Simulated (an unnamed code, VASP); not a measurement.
## C (Diamond): VASP beside the unnamed code

One calculation is typed for both programs; each brings its own data sets. How far apart do they land? The cell is taken from a series of runs on this material, whose earlier steps may have relaxed, scaled, displaced or heated it; both programs get it as it stands.

Main program and level: unnamed code; plane waves, with VASP 6.6.1 beside it; HSE06.

## Step 1: The starting structure

It takes space group I4_1/amd (No. 141, tetragonal). The conventional cell has a = 2.522 Å, b = 2.522 Å, c = 3.585 Å, α = 90.00°, β = 90.00°, γ = 90.00°. Nearest to C lie 4 C at 1.55 Å.

## Step 2: VASP: single point, HSE06

A single point takes one fixed geometry, so differences don't come from the geometry; what else differs is listed under the comparison.

Lines of VASP's logs that name or quote its potential files are left out.

The run reads the wave functions of an earlier VASP run, which isn't shown here.

INCAR reads:

```
SYSTEM = C
PREC = Accurate
ENCUT = 520
EDIFF = 1E-06
NELM = 100
ISMEAR = 0
SIGMA = 0.01
LREAL = .FALSE.
ALGO = Normal
LHFCALC = .TRUE.
AEXX = 0.25
GGA = PE
HFSCREEN = 0.208
LASPH = .TRUE.
NBANDS = 10
PRECFOCK = Fast
LORBIT = 11
LWAVE = .FALSE.
LCHARG = .FALSE.
ISIF = 2
```

POSCAR reads:

```
C
1.0
    0.0000000000      1.7833700000      1.7922868500
    1.7833700000      0.0000000000      1.7922868500
    1.7833700000      1.7833700000      0.0000000000
C
2
Direct
    0.0000000000      0.0000000000      0.0000000000
    0.2500000000      0.2500000000      0.2500000000
```

KPOINTS reads:

```
Automatic mesh
0
Gamma
6 6 6
0 0 0
```

PAW data sets: C (PBE family, release 64).

The run is started by

```console
$ export OMP_NUM_THREADS=3
$ mpirun -np 1 vasp_std
```

Numbers of over 12 decimals in the logs are rounded to 6 here.

Log:

```text
[banner, memory and clock lines left out]
running    1 mpi-ranks, on    1 nodes
 distrk:  each k-point on    1 cores,    1 groups
 distr:  one band on    1 cores,    1 groups
 Offloading initialized ...    1 GPUs detected
 POSCAR found type information on POSCAR C
 POSCAR found :  1 types and       2 ions
 LDA part: xc-table for (Slater+PW92), standard interpolation
 found WAVECAR, reading the header
 POSCAR, INCAR and KPOINTS ok, starting setup
 FFT: planning ... GRIDC
 FFT: planning ... GRID_SOFT
 FFT: planning ... GRID
 reading WAVECAR
 the WAVECAR file was read successfully
 initial charge from wavefunction
 entering main loop
       N       E                     dE             d eps       ncg     rms          rms(c)
DAV:   1    -0.210371599815E+02   -0.21037E+02   -0.28527E-01   612   0.415E+00    0.715E-01
DAV:   2    -0.210374690896E+02   -0.30911E-03   -0.13911E-03   640   0.319E-01    0.448E-01
DAV:   3    -0.210368956528E+02    0.57344E-03   -0.36883E-04   626   0.159E-01    0.241E-01
DAV:   4    -0.210367424301E+02    0.15322E-03   -0.11220E-04   618   0.908E-02    0.130E-01
DAV:   5    -0.210367001775E+02    0.42253E-04   -0.27595E-05   646   0.456E-02    0.690E-02
DAV:   6    -0.210366884139E+02    0.11764E-04   -0.63105E-06   636   0.222E-02    0.376E-02
DAV:   7    -0.210366849960E+02    0.34179E-05   -0.15175E-06   572   0.112E-02    0.209E-02
DAV:   8    -0.210366839340E+02    0.10620E-05   -0.41367E-07   316   0.608E-03    0.115E-02
DAV:   9    -0.210366836322E+02    0.30175E-06   -0.13571E-07   318   0.379E-03
   1 F= -.21036684E+02 E0= -.21036684E+02  d E =-.618763E-27
```

From OUTCAR (step 2):

```text
ion  position               nearest neighbor table
   1  0.000  0.000  0.000-   2 1.55   2 1.55   2 1.55   2 1.55
   2  0.250  0.250  0.250-   1 1.55   1 1.55   1 1.55   1 1.55

  LATTYP: Found a body centered tetragonal cell.
 ALAT       =     2.5220660407
 C/A-ratio  =     1.4212846302

 Subroutine GETGRP returns: Found 16 space group operations
 (whereof  8 operations were pure point group operations)

The static configuration has the point symmetry D_2d.
 The point group associated with its full space group is D_4h.

 Found     30 irreducible k-points:

   k-points           NKPTS =     30   k-points in BZ     NKDIM =    216   number of bands    NBANDS=     10

   dimension x,y,z NGX =    20 NGY =   20 NGZ =   20
   dimension x,y,z NGXF=    40 NGYF=   40 NGZF=   40

   ENCUT  =  520.0 eV  38.22 Ry    6.18 a.u.   4.70  4.70  4.69*2*pi/ulx,y,z

   NELECT =       8.0000    total number of electrons

 k-points in reciprocal lattice and weights: Automatic mesh
   0.00000000  0.00000000  0.00000000       0.005
   0.16666667  0.00000000  0.00000000       0.037
   0.33333333  0.00000000  0.00000000       0.037
   0.50000000  0.00000000  0.00000000       0.019
   0.16666667  0.16666667  0.00000000       0.009
   0.33333333  0.16666667  0.00000000       0.037
   0.50000000  0.16666667  0.00000000       0.037
  -0.33333333  0.16666667  0.00000000       0.037
  -0.16666667  0.16666667  0.00000000       0.019
[...]
0.50000000  0.00000000  0.50000000       0.009
  -0.33333333  0.16666667  0.50000000       0.019

  exchange ACFDT corr.  =         0.00000000  see jH, gK, PRB 81, 115126

 average (electrostatic) potential at core
       1 -41.7219       2 -41.7219

 E-fermi :   9.1396

 k-point     1 :       0.0000    0.0000    0.0000
  band No.  band energies     occupation
      1     -14.4215      2.00000
      2       8.9879      2.00000
      3       9.0669      2.00000
      4       9.0669      2.00000
      5      15.9802      0.00000
      6      15.9802      0.00000
      7      16.0439      0.00000
      8      24.1864      0.00000
      9      29.8206      0.00000
    ...

 k-point     2 :       0.1667    0.0000    0.0000
  band No.  band energies     occupation
      1     -13.5943      2.00000
      2       4.9753      2.00000
      3       7.9197      2.00000
      4       7.9834      2.00000
      5      17.4232      0.00000
      6      17.4446      0.00000
      7      17.8538      0.00000
      8      24.8960      0.00000
      9      30.9481      0.00000
    ...

 k-point     3 :       0.3333    0.0000    0.0000
  band No.  band energies     occupation
      1     -11.1681      2.00000
      2      -1.1947      2.00000
      3       6.4836      2.00000
      4       6.5685      2.00000
      5      18.8252      0.00000
      6      18.8818      0.00000
      7      19.0730      0.00000
      8      26.2338      0.00000
      9      31.7364      0.00000
    ...

  Total       -0.5562234     -0.5562234     -0.9032355      0.0000000      0.0000000      0.0000000
  in kB      -78.1698694    -78.1698694   -126.9378493      0.0000000      0.0000000      0.0000000
  external PRESSURE =     -94.4258627 kB  Pullay stress =       0.0000000 kB

  energy-cutoff  :      520.00
  volume of cell :       11.40
      direct lattice vectors                 reciprocal lattice vectors
     0.000000000  1.783370000  1.792286850    -0.280368067  0.280368067  0.278973201
     1.783370000  0.000000000  1.792286850     0.280368067 -0.280368067  0.278973201
     1.783370000  1.783370000  0.000000000     0.280368067  0.280368067 -0.278973201

 POSITION                                       TOTAL-FORCE (eV/Angst)
 -----------------------------------------------------------------------------------
      0.00000      0.00000      0.00000        -0.000000     -0.000000     -0.000000
      0.89168      0.89168      0.89614         0.000000      0.000000      0.000000
 -----------------------------------------------------------------------------------
    total drift:                               -0.000000      0.000000     -0.000000

  FREE ENERGIE OF THE ION-ELECTRON SYSTEM (eV)
  ---------------------------------------------------
  free  energy   TOTEN  =       -21.0366836322 eV

  energy  without entropy=      -21.0366836322  energy(sigma->0) =      -21.03668363

 total charge
# of ion       s       p       d       tot
------------------------------------------
    1        0.832   1.737   0.000   2.570
    2        0.832   1.737   0.000   2.570
--------------------------------------------------
tot          1.665   3.475   0.000   5.140

[... 3 further parts left out ...]
```

The run ends at a pressure of -9.44 GPa.

## Step 3: unnamed code: single point, HSE06

The unnamed code runs on its PAW soft_1 files.

The same cell, functional and mesh now go to the unnamed code, which takes its cutoff from its data sets.

input.yaml reads:

```yaml
crystal:
  lattice:
    - [0.0, 1.78337, 1.79228685]
    - [1.78337, 0.0, 1.79228685]
    - [1.78337, 1.78337, 0.0]
  atoms:
    - { symbol: C, position: [0.0, 0.0, 0.0] }
    - { symbol: C, position: [0.25, 0.25, 0.25] }
kpoints:
  mp_grid: { grid: [6, 6, 6] }
  band_path:
    path:
      - [0.0, 0.0, 0.0]
      - [0.5, 0.0, 0.5]
      - [0.625, 0.25, 0.625]
      - [0.375, 0.375, 0.75]
      - [0.5, 0.5, 0.5]
      - [0.5, 0.25, 0.75]
      - [0.35, 0.0, 0.35]
    npoints: 1
hamiltonian:
  xc: hse06
  pseudopotentials: { kind: paw, paw: { folder: soft_1 } }
scf:
  occupations: { method: fixed }
  n_extra_bands: 4
output:
  eigenvalues: true
```

The run is started by

```console
$ dft run input.yaml --threads 3 --pin off --max-ram 92160MiB --backend cuda --events-out ev --progress --plain --runs-dir out --devices 1 --max-vram 13GiB
```

Log:

```text
scf.n_extra_bands = 4 over 4 filled bands (N_el = 8.0): the run solves 8 bands
GPUs: using 1 of 1 available (devices: 1).
Engine: dft, x86_64-unknown-linux-gnu
Pseudopotentials: kind: paw
Pseudopotential: C, paw, valence charge 4, recommended cutoff 420 eV (normal), soft_1/C.paw
Functional definition: HSE06
  parameter a = 0.25
  parameter omega = 0.11/bohr
  exchange = pbe_x - a*pbe_x_sr(omega) + a*exact_x_sr(omega)
  correlation = pbe_c
davidson cushion auto → on  (no smearing: the cushion is to keep the highest requested band from converging to the state above it; pin scf.eigensolver.cushion to override)
device memory: the entry about to start is reckoned to put 0.3 GiB on a device that reports 9.6 GiB free
GPU FFT provider: cuFFT
GPU libraries: cuBLAS 13.8.2, cuFFT 12.4.0, cuSOLVER 12.3.4
Crystal: 2 atoms, lattice volume = 11.400 Å³
Basis set: ecut = 420 eV, 229 PW (Γ)
Bands: 8, of which v1, the nominal top of the filled ones, is band 4 counted from 1 (3 counted from 0)
Symmetry: 16 space group operations
Space group: I41/amd (ITA 141), of the structure as read, at distance tolerance 2.3e-5 Å
k-points: 30 of 216
Non-local potential: C, projectors of the file, l = 0: 2, l = 1: 2, l = 2: 1
PAW form: soft (Blöchl's): semilocal exchange-correlation on the pseudo side does not see the compensation charge
PAW frozen core: C, regenerated for the run's functional, and the local potential with it (the file was generated under x = pbe(κ = 0.804, μ = 0.219515), c = pbe(β = 0.066725))
PAW one-centre angular grid: C, 110 points (default); XC on 64 Gauss nodes
Initial density: superposition of atomic densities (chi_scale 0.1, normalization cell)
Initial wavefunctions: pseudopotential atomic-orbital guess
GPU buffer pool allocated for 5832 grid points (all kernels)
GPU transforms: local potential and band sums: pruned to the plane-wave sphere, on 18×18×18
Functional: x = pbe(κ = 0.804, μ = 0.219515), c = pbe(β = 0.066725), warm-up for x = pbe(κ = 0.804, μ = 0.219515) + 0.25 (exact − pbe) at short range (hse, ω = 0.207870 Å⁻¹), c = pbe(β = 0.066725); HSE06 as pw.x's `hse` composes it (authors' and Libxc's form: `xc: wpbeh`)
SCF iter   1: F=—  HF=-502.150384 eV  |F-HF|=—  |Δ(HF+E_count)|=         —  Δρ=1.38e-1  dr2=1.53e0  ethr=1.00e-1  ⟨swp⟩=3.7  Hψ=874  notcnv=0
preconditioner: auto → none  [insulator: Δε(μ)=4.717 eV  Ē_g=19.546 eV  n_scr=0 (ndim 8)  ℏωp=31.1 eV  f_vac=0.000]
SCF iter   2: F=—  HF=-501.655871 eV  |F-HF|=—  |Δ(HF+E_count)|=   4.95e-1  Δρ=5.56e-2  dr2=2.17e-1  ethr=1.92e-2  ⟨swp⟩=2.0  Hψ=600  notcnv=0
iter 3 solved again at ethr=1.57e-5 eV; its pass at ethr=2.72e-3 eV (dr2=1.25e-3 eV) is discarded
SCF iter   3: F=-501.605421 eV  HF=-501.604872 eV  |F-HF|=5.50e-4  |Δ(HF+E_count)|=   5.10e-2  Δρ=5.58e-3  dr2=1.14e-3  ethr=1.57e-5  ⟨swp⟩=3.0  Hψ=1342  notcnv=0
SCF 1 stopped early in 3 iterations: F = -501.605421 eV  dr2 = 1.14e-3
  greatest PAW one-centre occupation: 0.645 electrons in one spin orbital (limit 2), on the C atom at site 1 (counted from 0), in its partial waves of l = 0
device memory: the entry about to start is reckoned to put 0.8 GiB on a device that reports 9.6 GiB free
GPU FFT provider: cuFFT
GPU libraries: cuBLAS 13.8.2, cuFFT 12.4.0, cuSOLVER 12.3.4
Initial density: handed on by an earlier stage of this run
Initial wavefunctions: those handed on with the density
GPU buffer pool allocated for 5832 grid points (all kernels)
GPU transforms: local potential and band sums: pruned to the plane-wave sphere, on 18×18×18
Functional: x = pbe(κ = 0.804, μ = 0.219515) + 0.25 (exact − pbe) at short range (hse, ω = 0.207870 Å⁻¹), c = pbe(β = 0.066725); HSE06 as pw.x's `hse` composes it (authors' and Libxc's form: `xc: wpbeh`)
Exchange kernel: α = 0.2500, screened, ω = 0.2079 Å⁻¹, Wigner–Seitz truncation, v(0) = 1018.1043 eV·Å³, q-mesh 6×6×6, nearest image of the exchange supercell L = 15.13 Å, pair-density grid 12×12×12, without the augmentation charges, whose exchange is taken in its separable form by FFT convolution over the k-point mesh (sized by the pseudopotential files, 15×15×15 at the most), smooth part of the exact exchange by density-matrix convolution in up to 427.8 MiB of GPU memory as planned if the GPU has room (build and FFT work areas not counted)
Frozen-core exchange: fock
SCF iter   1: F=—  HF=-501.751702 eV  |F-HF|=—  |Δ(HF+E_count)|=         —  Δρ=1.51e-2  dr2=9.41e-3  ethr=1.43e-4  ⟨swp⟩=4.1  Hψ=1017  notcnv=0
preconditioner: auto → none  [insulator: Δε(μ)=5.185 eV  Ē_g=22.127 eV  n_scr=0 (ndim 8)  ℏωp=31.1 eV  f_vac=0.000]
SCF iter   2: F=—  HF=-501.748754 eV  |F-HF|=—  |Δ(HF+E_count)|=   2.95e-3  Δρ=7.00e-3  dr2=1.76e-3  ethr=1.07e-4  ⟨swp⟩=2.0  Hψ=600  notcnv=0
SCF iter   3: F=—  HF=-501.750120 eV  |F-HF|=—  |Δ(HF+E_count)|=   1.37e-3  Δρ=1.39e-3  dr2=7.10e-5  ethr=2.10e-5  ⟨swp⟩=2.3  Hψ=608  notcnv=0
SCF iter   4: F=-501.750098 eV  HF=-501.750098 eV  |F-HF|=2.09e-7  |Δ(HF+E_count)|=   2.15e-5  Δρ=1.52e-4  dr2=1.65e-6  ethr=8.34e-7  ⟨swp⟩=2.1  Hψ=602  notcnv=0
SCF 2 stopped early in 4 iterations: F = -501.750098 eV  dr2 = 1.65e-6
  greatest PAW one-centre occupation: 0.648 electrons in one spin orbital (limit 2), on the C atom at site 1 (counted from 0), in its partial waves of l = 0
hybrid outer 1: dexx = +2.009e-3 eV, tail = 1.19e-5 eV
GPU FFT provider: cuFFT
GPU libraries: cuBLAS 13.8.2, cuFFT 12.4.0, cuSOLVER 12.3.4
GPU buffer pool allocated for 5832 grid points (all kernels)
GPU transforms: local potential and band sums: pruned to the plane-wave sphere, on 18×18×18
Exchange kernel: α = 0.2500, screened, ω = 0.2079 Å⁻¹, Wigner–Seitz truncation, v(0) = 1018.1043 eV·Å³, q-mesh 6×6×6, nearest image of the exchange supercell L = 15.13 Å, pair-density grid 12×12×12, without the augmentation charges, whose exchange is taken in its separable form by FFT convolution over the k-point mesh (sized by the pseudopotential files, 15×15×15 at the most), smooth part of the exact exchange by density-matrix convolution in up to 427.8 MiB of GPU memory as planned if the GPU has room (build and FFT work areas not counted)
Frozen-core exchange: fock
SCF iter   1: F=—  HF=-501.750124 eV  |F-HF|=—  |Δ(HF+E_count)|=         —  Δρ=8.66e-5  dr2=3.12e-7  ethr=7.47e-7  ⟨swp⟩=2.2  Hψ=607  notcnv=0
preconditioner: auto → none  [insulator: Δε(μ)=5.249 eV  Ē_g=22.129 eV  n_scr=0 (ndim 8)  ℏωp=31.1 eV  f_vac=0.000]
iter 2 solved again at ethr=6.37e-11 eV; its pass at ethr=3.02e-9 eV (dr2=5.09e-9 eV) is discarded
SCF iter   2: F=-501.750124 eV  HF=-501.750124 eV  |F-HF|=6.66e-9  |Δ(HF+E_count)|=   3.77e-8  Δρ=1.67e-5  dr2=9.22e-9  ethr=6.37e-11  ⟨swp⟩=2.1  Hψ=1407  notcnv=0
SCF 3 converged in 2 iterations: F = -501.750124 eV  dr2 = 9.22e-9
hybrid outer 2: dexx = +9.189e-8 eV, tail = 2.60e-8 eV, Δε = 1.89e-3 eV (about 1.13e-4 eV left of the loop's levels)
device memory: the entry about to start is reckoned to put 0.2 GiB on a device that reports 8.7 GiB free
NSCF: frozen V_eff on 7 k-points
hybrid SCF converged: 2 outer / 6 inner (+3 warm-up), last move |dexx| = 9.19e-8 eV, tail = 2.60e-8 eV
Stability not checked: this state was not tested for a lower state beside it, because the functional holds exact exchange (a hybrid, or Hartree-Fock), whose exchange loop this test does not read (fock_operator; see scf.lower_state_search)
Free energy (F): -501.750124 eV
Frozen-core exchange: fock
Harris-Foulkes:  -501.750124 eV  (|F-HF|=6.66e-9)
Internal energy: -501.750124 eV  (E = F + TS)
E sigma→0 (E₀):  -501.750124 eV
Fermi energy:    12.663439 eV
--- Per-component energies (eV) ---
  E_band       = 22.617678
  E_kinetic    = 179.169148
  E_local      = -109.307863  (includes V_loc(G=0)·N_el)
  E_nonlocal   = 44.737358
  E_hartree    = 26.253523
  E_xc         = -77.310178
  E_vxc        = -94.502490  (∫ρ·V_xc dr)
  E_exx        = -18.272444  (= α·E_x^exact, valence–valence)
  E_paw        = -199.600600  (= ΣΔE_a)
  E_vpaw       = -13.440886  (= ΣTr[D̂ρ^β])
  E_aug_tail   = 0.000042  (compensation charges beyond the density's cutoff)
  E_ewald      = -347.384674
  E_core_change = -0.034436  (= ΣΔE_core)
  E_smearing   = -0.000000  (= −TS)
  E_closure    = 0.000000  (closes the sum)
  Σ components = -501.750124   (vs F -501.750124, Δ=0.00e0)
--- Band table (eV; the first three rows and the last of 30) ---
  k-point 0: bands = ["-10.8285", "12.5844", "12.6634", "12.6634", "19.5820", "19.5820", "19.6455", "27.7163"]
  k-point 1: bands = ["-10.0013", "8.5722", "11.5146", "11.5783", "21.0224", "21.0437", "21.4468", "28.4336"]
  k-point 2: bands = ["-7.5745", "2.4007", "10.0756", "10.1604", "22.4243", "22.4838", "22.6562", "29.7930"]
  k-point 29: bands = ["-1.4507", "-1.4507", "5.8430", "5.8430", "18.6282", "18.6282", "31.7423", "31.7423"]
```

Run time: 20 s. Hardware: 1 × NVIDIA H100 80GB HBM3 (shared by up to 6 runs) with 3 threads of AMD EPYC 7R13 (Zen 3), shared host; peak memory 1 GiB.

## Step 4: Differences

Known differences besides the potentials themselves: exact exchange at q = 0 is treated differently, which shows on coarse meshes; VASP keeps PBE cores, the unnamed code makes them for the functional; fixed occupations in the unnamed code, narrow Gaussian smearing in VASP; the cutoff is 420 eV in the unnamed code and 520 eV in VASP; VASP takes a coarser grid for exact exchange (PRECFOCK = Fast). Total energies have different zeros and are not compared.

Both answers:

```tsv
quantity	unnamed code	VASP	difference
gap on the k mesh (eV)	5.249	5.240	+0.009
```

A gap on the mesh is an upper bound, since the band edges may lie between its points.

## Step 5: Results

| Property | Result |
| --- | --- |
| difference in gap on the k mesh (single point, HSE06) | 0.0091 eV |

In words: The difference in gap on the k mesh is 0.0091 eV (single point, HSE06), within the 0.08 eV picked in this series as the mark of a large difference. How closely two codes agree says nothing of how well the functional describes the real material.

[Lines on the potential files, build, host, timing and source positions are cut from VASP's logs without a mark.]

[Logs are printed without paths, hosts, clocks, repeated set-up lines and the standing remarks that a program may print on its own settings, such as how far it seeks lower states.]

[Hosts, paths, dates, database ids (printed as entryN), source tags and the programs' standing remarks are cut or masked in the printed files.]

[VASP runs that did not converge can be left out without a line of their own.]
